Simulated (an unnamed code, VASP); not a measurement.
# Cu3AsS4 (Enargite) in two plane-wave programs, part 2 of 2

One calculation is typed for both programs; each brings its own data sets. How far apart do they land? The cell is taken from a series of runs on this material, whose earlier steps may have relaxed, scaled, displaced or heated it; both programs get it as it stands.

VASP 6.6.1 and the unnamed code.

So far: Starting point; VASP: single point, PBE0.

### 3. The unnamed code: single point, PBE0

Level of this step: the unnamed code beside VASP: Kohn-Sham DFT, plane waves, PBE0 (unnamed code).

The unnamed code runs on its PAW soft_1 files.

The same cell, functional, mesh and smearing now go to the unnamed code, which takes its cutoff from its data sets.

Contents of input.yaml:

```yaml
crystal:
  lattice:
    - [7.426, 0.0, 0.0]
    - [0.0, 6.4521, 0.0]
    - [0.0, 0.0, 6.1631]
  atoms:
    - { symbol: Cu, position: [0.0, 0.1546, 0.4996] }
    - { symbol: Cu, position: [0.5, 0.8454, 0.9996] }
    - { symbol: Cu, position: [0.248, 0.3259, 0.0077] }
    - { symbol: Cu, position: [0.252, 0.6741, 0.5077] }
    - { symbol: Cu, position: [0.752, 0.3259, 0.0077] }
    - { symbol: Cu, position: [0.748, 0.6741, 0.5077] }
    - { symbol: As, position: [0.0, 0.8279, 0.0] }
    - { symbol: As, position: [0.5, 0.1721, 0.5] }
    - { symbol: S, position: [0.0, 0.8234, 0.3592] }
    - { symbol: S, position: [0.5, 0.1766, 0.8592] }
    - { symbol: S, position: [0.0, 0.1496, 0.875] }
    - { symbol: S, position: [0.5, 0.8504, 0.375] }
    - { symbol: S, position: [0.2557, 0.3348, 0.3795] }
    - { symbol: S, position: [0.2443, 0.6652, 0.8795] }
    - { symbol: S, position: [0.7443, 0.3348, 0.3795] }
    - { symbol: S, position: [0.7557, 0.6652, 0.8795] }
kpoints:
  mp_grid: { grid: [2, 2, 2] }
  band_path:
    path:
      - [0.0, 0.0, 0.0]
      - [0.5, 0.0, 0.0]
      - [0.5, 0.5, 0.0]
      - [0.0, 0.5, 0.0]
      - [0.0, 0.0, 0.5]
      - [0.5, 0.0, 0.5]
      - [0.5, 0.5, 0.5]
      - [0.0, 0.5, 0.5]
    npoints: 1
hamiltonian:
  xc: pbe0
  pseudopotentials: { kind: paw, paw: { folder: soft_1 } }
scf:
  occupations: { method: fermi_dirac, width: 0.02 }
  n_extra_bands: 9
output:
  eigenvalues: true
```

Launch:

```bash
dft run input.yaml --threads 3 --pin off --max-ram 92160MiB --backend cuda --events-out ev --progress --plain --runs-dir out --devices 1 --max-vram 13GiB
```

Numbers of over 12 decimals in the logs are rounded to 6 here.

What it wrote:

```text
scf.n_extra_bands = 9 over 96 filled bands (N_el = 192.0): the run solves 105 bands
GPUs: using 1 of 1 available (devices: 1).
Engine: dft, x86_64-unknown-linux-gnu
Pseudopotentials: kind: paw
Pseudopotential: Cu, paw, valence charge 19, recommended cutoff 420 eV (normal), soft_1/Cu.paw
Pseudopotential: As, paw, valence charge 15, recommended cutoff 420 eV (normal), soft_1/As.paw
Pseudopotential: S, paw, valence charge 6, recommended cutoff 420 eV (normal), soft_1/S.paw
Functional definition: PBE0
  parameter a = 0.25
  parameter kappa = 0.804
  parameter beta = 0.066725
  exchange = (1 - a)*pbe_x(kappa = kappa, mu = beta*pi^2/3) + a*exact_x
  correlation = pbe_c(beta = beta)
device memory: the entry about to start is reckoned to put 4.6 GiB on a device that reports 49.9 GiB free (of which the cap on the GPU budget leaves the run 13.0 GiB)
GPU FFT provider: cuFFT
GPU libraries: cuBLAS 13.8.2, cuFFT 12.4.0, cuSOLVER 12.3.4
Crystal: 16 atoms, lattice volume = 295.294 Å³
Basis set: ecut = 420 eV, 5749 PW (Γ)
Bands: 105, of which v1, the nominal top of the filled ones, is band 96 counted from 1 (95 counted from 0)
Symmetry: 4 space group operations
Space group: Pmn21 (ITA 31), of the structure as read, at distance tolerance 6.7e-5 Å
k-points: 8
Non-local potential: Cu, projectors of the file, l = 0: 3, l = 1: 2, l = 2: 3, l = 3: 1
Non-local potential: As, projectors of the file, l = 0: 2, l = 1: 2, l = 2: 3, l = 3: 1
Non-local potential: S, projectors of the file, l = 0: 2, l = 1: 2, l = 2: 1
PAW form: soft (Blöchl's): semilocal exchange-correlation on the pseudo side does not see the compensation charge
PAW frozen core: Cu, regenerated for the run's functional, and the local potential with it (the file was generated under x = pbe(κ = 0.804, μ = 0.219515), c = pbe(β = 0.066725))
PAW frozen core: As, regenerated for the run's functional, and the local potential with it (the file was generated under x = pbe(κ = 0.804, μ = 0.219515), c = pbe(β = 0.066725))
PAW frozen core: S, regenerated for the run's functional, and the local potential with it (the file was generated under x = pbe(κ = 0.804, μ = 0.219515), c = pbe(β = 0.066725))
PAW one-centre angular grid: Cu, 590 points (default); XC on 64 Gauss nodes
PAW one-centre angular grid: As, 590 points (default); XC on 64 Gauss nodes
PAW one-centre angular grid: S, 110 points (default); XC on 64 Gauss nodes
Initial density: superposition of atomic densities (chi_scale 0.1, normalization cell, long waves kept (reshape's long-wave potential 0.03 eV rms))
Initial wavefunctions: pseudopotential atomic-orbital guess
GPU buffer pool allocated for 101250 grid points (all kernels)
GPU transforms: local potential and band sums: pruned to the plane-wave sphere, on 50×45×45
Functional: x = pbe(κ = 0.804, μ = 0.219515), c = pbe(β = 0.066725), warm-up for x = 0.75 pbe(κ = 0.804, μ = 0.219515) + 0.25 exact, c = pbe(β = 0.066725)
SCF iter   1: F=—  HF=-56683.536371 eV  |F-HF|=—  |Δ(HF+E_count)|=         —  Δρ=3.72e-2  dr2=7.60e0  ethr=1.00e-1  ⟨swp⟩=4.6  Hψ=2223  notcnv=0
preconditioner: auto → none  [insulator: Δε(μ)=0.492 eV  Ē_g=7.507 eV  σ=0.020 eV  W_gap=1.00  n_scr=82 (ndim 8)  ℏωp=24.1 eV  f_vac=0.020  D(μ)=0.00/eV (n_scr^D=0)]
SCF iter   2: F=—  HF=-56684.886816 eV  |F-HF|=—  |Δ(HF+E_count)|=    1.35e0  Δρ=8.03e-2  dr2=1.75e1  ethr=3.96e-3  ⟨swp⟩=5.8  Hψ=2587  notcnv=0  defer=1
preconditioner: auto → Kerker (q_TF=auto, 2.539 Å⁻¹)  [metal: Δε(μ)=0.038 eV  Ē_g=6.605 eV  σ=0.020 eV  W_gap=0.42  n_scr=82 (ndim 8)  ℏωp=24.1 eV  f_vac=0.038  D(μ)=10.77/eV (n_scr^D=82)]
SCF iter   3: F=—  HF=-56683.080604 eV  |F-HF|=—  |Δ(HF+E_count)|=    1.81e0  Δρ=2.27e-2  dr2=1.23e0  ethr=3.96e-3  ⟨swp⟩=4.6  Hψ=2293  notcnv=0
SCF iter   4: F=—  HF=-56682.887135 eV  |F-HF|=—  |Δ(HF+E_count)|=   1.93e-1  Δρ=2.03e-2  dr2=8.41e-1  ethr=6.41e-4  ⟨swp⟩=4.0  Hψ=2262  notcnv=0
SCF iter   5: F=—  HF=-56682.794900 eV  |F-HF|=—  |Δ(HF+E_count)|=   9.22e-2  Δρ=8.63e-3  dr2=1.77e-1  ethr=4.38e-4  ⟨swp⟩=2.8  Hψ=1692  notcnv=0
SCF iter   6: F=—  HF=-56682.774850 eV  |F-HF|=—  |Δ(HF+E_count)|=   2.01e-2  Δρ=2.29e-3  dr2=2.11e-2  ethr=9.22e-5  ⟨swp⟩=4.0  Hψ=1953  notcnv=0  defer=3
SCF iter   7: F=—  HF=-56682.778368 eV  |F-HF|=—  |Δ(HF+E_count)|=   3.52e-3  Δρ=1.40e-3  dr2=8.79e-3  ethr=1.10e-5  ⟨swp⟩=5.1  Hψ=2139  notcnv=0  defer=2
SCF iter   8: F=—  HF=-56682.778757 eV  |F-HF|=—  |Δ(HF+E_count)|=   3.90e-4  Δρ=7.51e-4  dr2=2.51e-3  ethr=4.58e-6  ⟨swp⟩=3.0  Hψ=1841  notcnv=0
SCF iter   9: F=—  HF=-56682.779258 eV  |F-HF|=—  |Δ(HF+E_count)|=   5.01e-4  Δρ=3.29e-4  dr2=5.25e-4  ethr=1.31e-6  ⟨swp⟩=3.1  Hψ=1972  notcnv=0
SCF iter  10: F=—  HF=-56682.779427 eV  |F-HF|=—  |Δ(HF+E_count)|=   1.69e-4  Δρ=1.63e-4  dr2=1.62e-4  ethr=2.73e-7  ⟨swp⟩=3.0  Hψ=1883  notcnv=0
[...]
SCF 2 stopped early in 11 iterations: F = -56686.555601 eV  dr2 = 1.43e-4
hybrid outer 1: dexx = +2.416e-1 eV, tail = 1.44e-3 eV
GPU FFT provider: cuFFT
GPU libraries: cuBLAS 13.8.2, cuFFT 12.4.0, cuSOLVER 12.3.4
GPU buffer pool allocated for 101250 grid points (all kernels)
GPU transforms: local potential and band sums: pruned to the plane-wave sphere, on 50×45×45
Exchange kernel: α = 0.2500, full range, Wigner–Seitz truncation, v(0) = 6060.3285 eV·Å³, q-mesh 2×2×2, nearest image of the exchange supercell L = 12.33 Å, pair-density grid 36×32×30, without the augmentation charges, whose exchange is taken in its separable form by FFT convolution over the k-point mesh (sized by the pseudopotential files, 50×45×45 at the most), smooth part of the exact exchange by density-matrix convolution in up to 3.78 GiB of GPU memory as planned if the GPU has room (build and FFT work areas not counted)
Frozen-core exchange: fock
[...]
preconditioner: auto → none  [insulator: Δε(μ)=1.920 eV  Ē_g=9.449 eV  σ=0.020 eV  W_gap=1.00  n_scr=82 (ndim 8)  ℏωp=24.1 eV  f_vac=0.057  D(μ)=0.00/eV (n_scr^D=0)]
iter 2 solved again at ethr=7.40e-10 eV; its pass at ethr=3.05e-8 eV (dr2=1.42e-6 eV) is discarded
SCF iter   2: F=—  HF=-56686.551785 eV  |F-HF|=—  |Δ(HF+E_count)|=   1.90e-6  Δρ=3.34e-5  dr2=5.33e-5  ethr=7.40e-10  ⟨swp⟩=3.8  Hψ=4173  notcnv=0
SCF iter   3: F=—  HF=-56686.552510 eV  |F-HF|=—  |Δ(HF+E_count)|=   7.25e-4  Δρ=3.03e-5  dr2=3.25e-6  ethr=7.40e-10  ⟨swp⟩=5.6  Hψ=3157  notcnv=0
SCF iter   4: F=—  HF=-56686.552509 eV  |F-HF|=—  |Δ(HF+E_count)|=   7.26e-7  Δρ=9.65e-6  dr2=1.25e-6  ethr=7.40e-10  ⟨swp⟩=3.0  Hψ=2066  notcnv=0
SCF iter   5: F=—  HF=-56686.552516 eV  |F-HF|=—  |Δ(HF+E_count)|=   6.60e-6  Δρ=9.28e-6  dr2=2.48e-7  ethr=1.13e-10  ⟨swp⟩=6.1  Hψ=2733  notcnv=0  defer=2
SCF iter   6: F=—  HF=-56686.552516 eV  |F-HF|=—  |Δ(HF+E_count)|=   7.00e-8  Δρ=1.64e-6  dr2=6.91e-8  ethr=9.11e-11  ⟨swp⟩=3.0  Hψ=1858  notcnv=0
Mixer restart at iter 6: flushing history
SCF iter   7: F=—  HF=-56686.552516 eV  |F-HF|=—  |Δ(HF+E_count)|=   3.48e-7  Δρ=2.24e-6  dr2=2.03e-8  ethr=8.40e-12 (applied; sched 3.18e-12)  ⟨swp⟩=6.1  Hψ=2724  notcnv=0  defer=5
SCF iter   8: F=—  HF=-56686.552516 eV  |F-HF|=—  |Δ(HF+E_count)|=   3.23e-8  Δρ=1.30e-6  dr2=4.42e-9  ethr=6.99e-12 (applied; sched 3.18e-12)  ⟨swp⟩=6.0  Hψ=2252  notcnv=0  defer=5
SCF iter   9: F=-56686.552516 eV  HF=-56686.552516 eV  |F-HF|=2.71e-9  |Δ(HF+E_count)|=   7.74e-9  Δρ=1.15e-6  dr2=2.64e-9  ethr=6.11e-12 (applied; sched 1.99e-12)  ⟨swp⟩=5.0  Hψ=1997  notcnv=0  defer=8
SCF 3 converged in 9 iterations: F = -56686.552516 eV  dr2 = 2.64e-9
hybrid outer 2: dexx = +4.580e-5 eV, tail = 7.44e-7 eV, Δε = 7.88e-3 eV (about 2.61e-4 eV left of the loop's levels)
device memory: the entry about to start is reckoned to put 1.8 GiB on a device that reports 40.3 GiB free (of which the cap on the GPU budget leaves the run 13.0 GiB)
NSCF: frozen V_eff on 8 k-points
hybrid SCF converged: 2 outer / 20 inner (+15 warm-up), last move |dexx| = 4.58e-5 eV, tail = 7.44e-7 eV
Stability not checked: this state was not tested for a lower state beside it, because the functional holds exact exchange (a hybrid, or Hartree-Fock), whose exchange loop this test does not read (fock_operator; see scf.lower_state_search)
Free energy (F): -56686.552516 eV
Frozen-core exchange: fock
Harris-Foulkes:  -56686.552516 eV  (|F-HF|=2.71e-9)
Internal energy: -56686.552516 eV  (E = F + TS)
E sigma→0 (E₀):  -56686.552516 eV
Fermi energy:    8.408991 eV
--- Per-component energies (eV) ---
  E_band       = -4076.701503
  E_kinetic    = 2596.097475
  E_local      = -41556.955791  (includes V_loc(G=0)·N_el)
  E_nonlocal   = 4945.450540
  E_hartree    = 18409.985850
  E_xc         = -968.339135
  E_vxc        = -1028.247012  (∫ρ·V_xc dr)
  E_exx        = -948.706188  (= α·E_x^exact, valence–valence)
  E_paw        = -19203.836414  (= ΣΔE_a)
  E_vpaw       = -3955.607156  (= ΣTr[D̂ρ^β])
  E_aug_tail   = 0.005955  (compensation charges beyond the density's cutoff)
  E_ewald      = -19956.567727
  E_core_change = -3.687082  (= ΣΔE_core)
  E_smearing   = -0.000000  (= −TS)
  E_closure    = -0.000000  (closes the sum)
  Σ components = -56686.552516   (vs F -56686.552516, Δ=-7.28e-12)
--- Band table (eV; the first three rows and the last of 8) ---
  k-point 0: bands = [... 92 lower, 7.0198, 7.2877, 7.3767, 7.4489, 9.3685, 9.7734, 11.2445, 11.6162, ... 5 higher]
  k-point 1: bands = [... 92 lower, 6.9224, 6.9224, 6.9651, 6.9651, 9.5544, 9.5544, 11.3295, 11.3295, ... 5 higher]
  k-point 2: bands = [... 92 lower, 6.6406, 6.7651, 6.9550, 7.2494, 9.7801, 9.8497, 11.4097, 11.5027, ... 5 higher]
  k-point 7: bands = [... 92 lower, 6.1711, 6.1711, 6.2847, 6.2847, 10.1321, 10.1321, 11.6246, 11.6246, ... 5 higher]
```

Elapsed: 44 s, on 1 × NVIDIA H100 80GB HBM3 (shared by up to 6 runs) with 3 threads of AMD EPYC 7R13 (Zen 3), shared host; peak memory 1.6 GiB.

### 4. Side by side

Known differences besides the potentials themselves: exact exchange at q = 0 is treated differently, which shows on coarse meshes; VASP keeps PBE cores, the unnamed code makes them for the functional; the data sets hold 192 valence electrons in the unnamed code (on its PAW soft_1 files) and 124 in VASP; the cutoff is 420 eV in the unnamed code and 400 eV in VASP; VASP takes a coarser grid for exact exchange (PRECFOCK = Fast). Total energies have different zeros and are not compared.

The two programs side by side:

| quantity | unnamed code | VASP | difference |
| --- | --- | --- | --- |
| gap on the k mesh (eV) | 1.920 | 1.991 | -0.071 |

A gap on the mesh is an upper bound, since the band edges may lie between its points.

### 5. Summary of results

| Item | Value |
| --- | --- |
| difference in gap on the k mesh (single point, PBE0) | -0.071 eV |

In words: The difference in gap on the k mesh is -0.071 eV (single point, PBE0), within the 0.08 eV picked in this series as the mark of a large difference. The data sets hold unlike numbers of valence electrons (192 in the unnamed code and 124 in VASP), so part of the differences may come from the potentials. How closely two codes agree says nothing of how well the functional describes the real material.

[Lines on the potential files, build, host, timing and source positions are cut from VASP's logs without a mark.]

[Logs are printed without paths, hosts, clocks, repeated set-up lines and the standing remarks that a program may print on its own settings, such as how far it seeks lower states.]

[Hosts, paths, dates, database ids (printed as entryN), source tags and the programs' standing remarks are cut or masked in the printed files.]

[VASP runs that did not converge can be left out without a line of their own.]
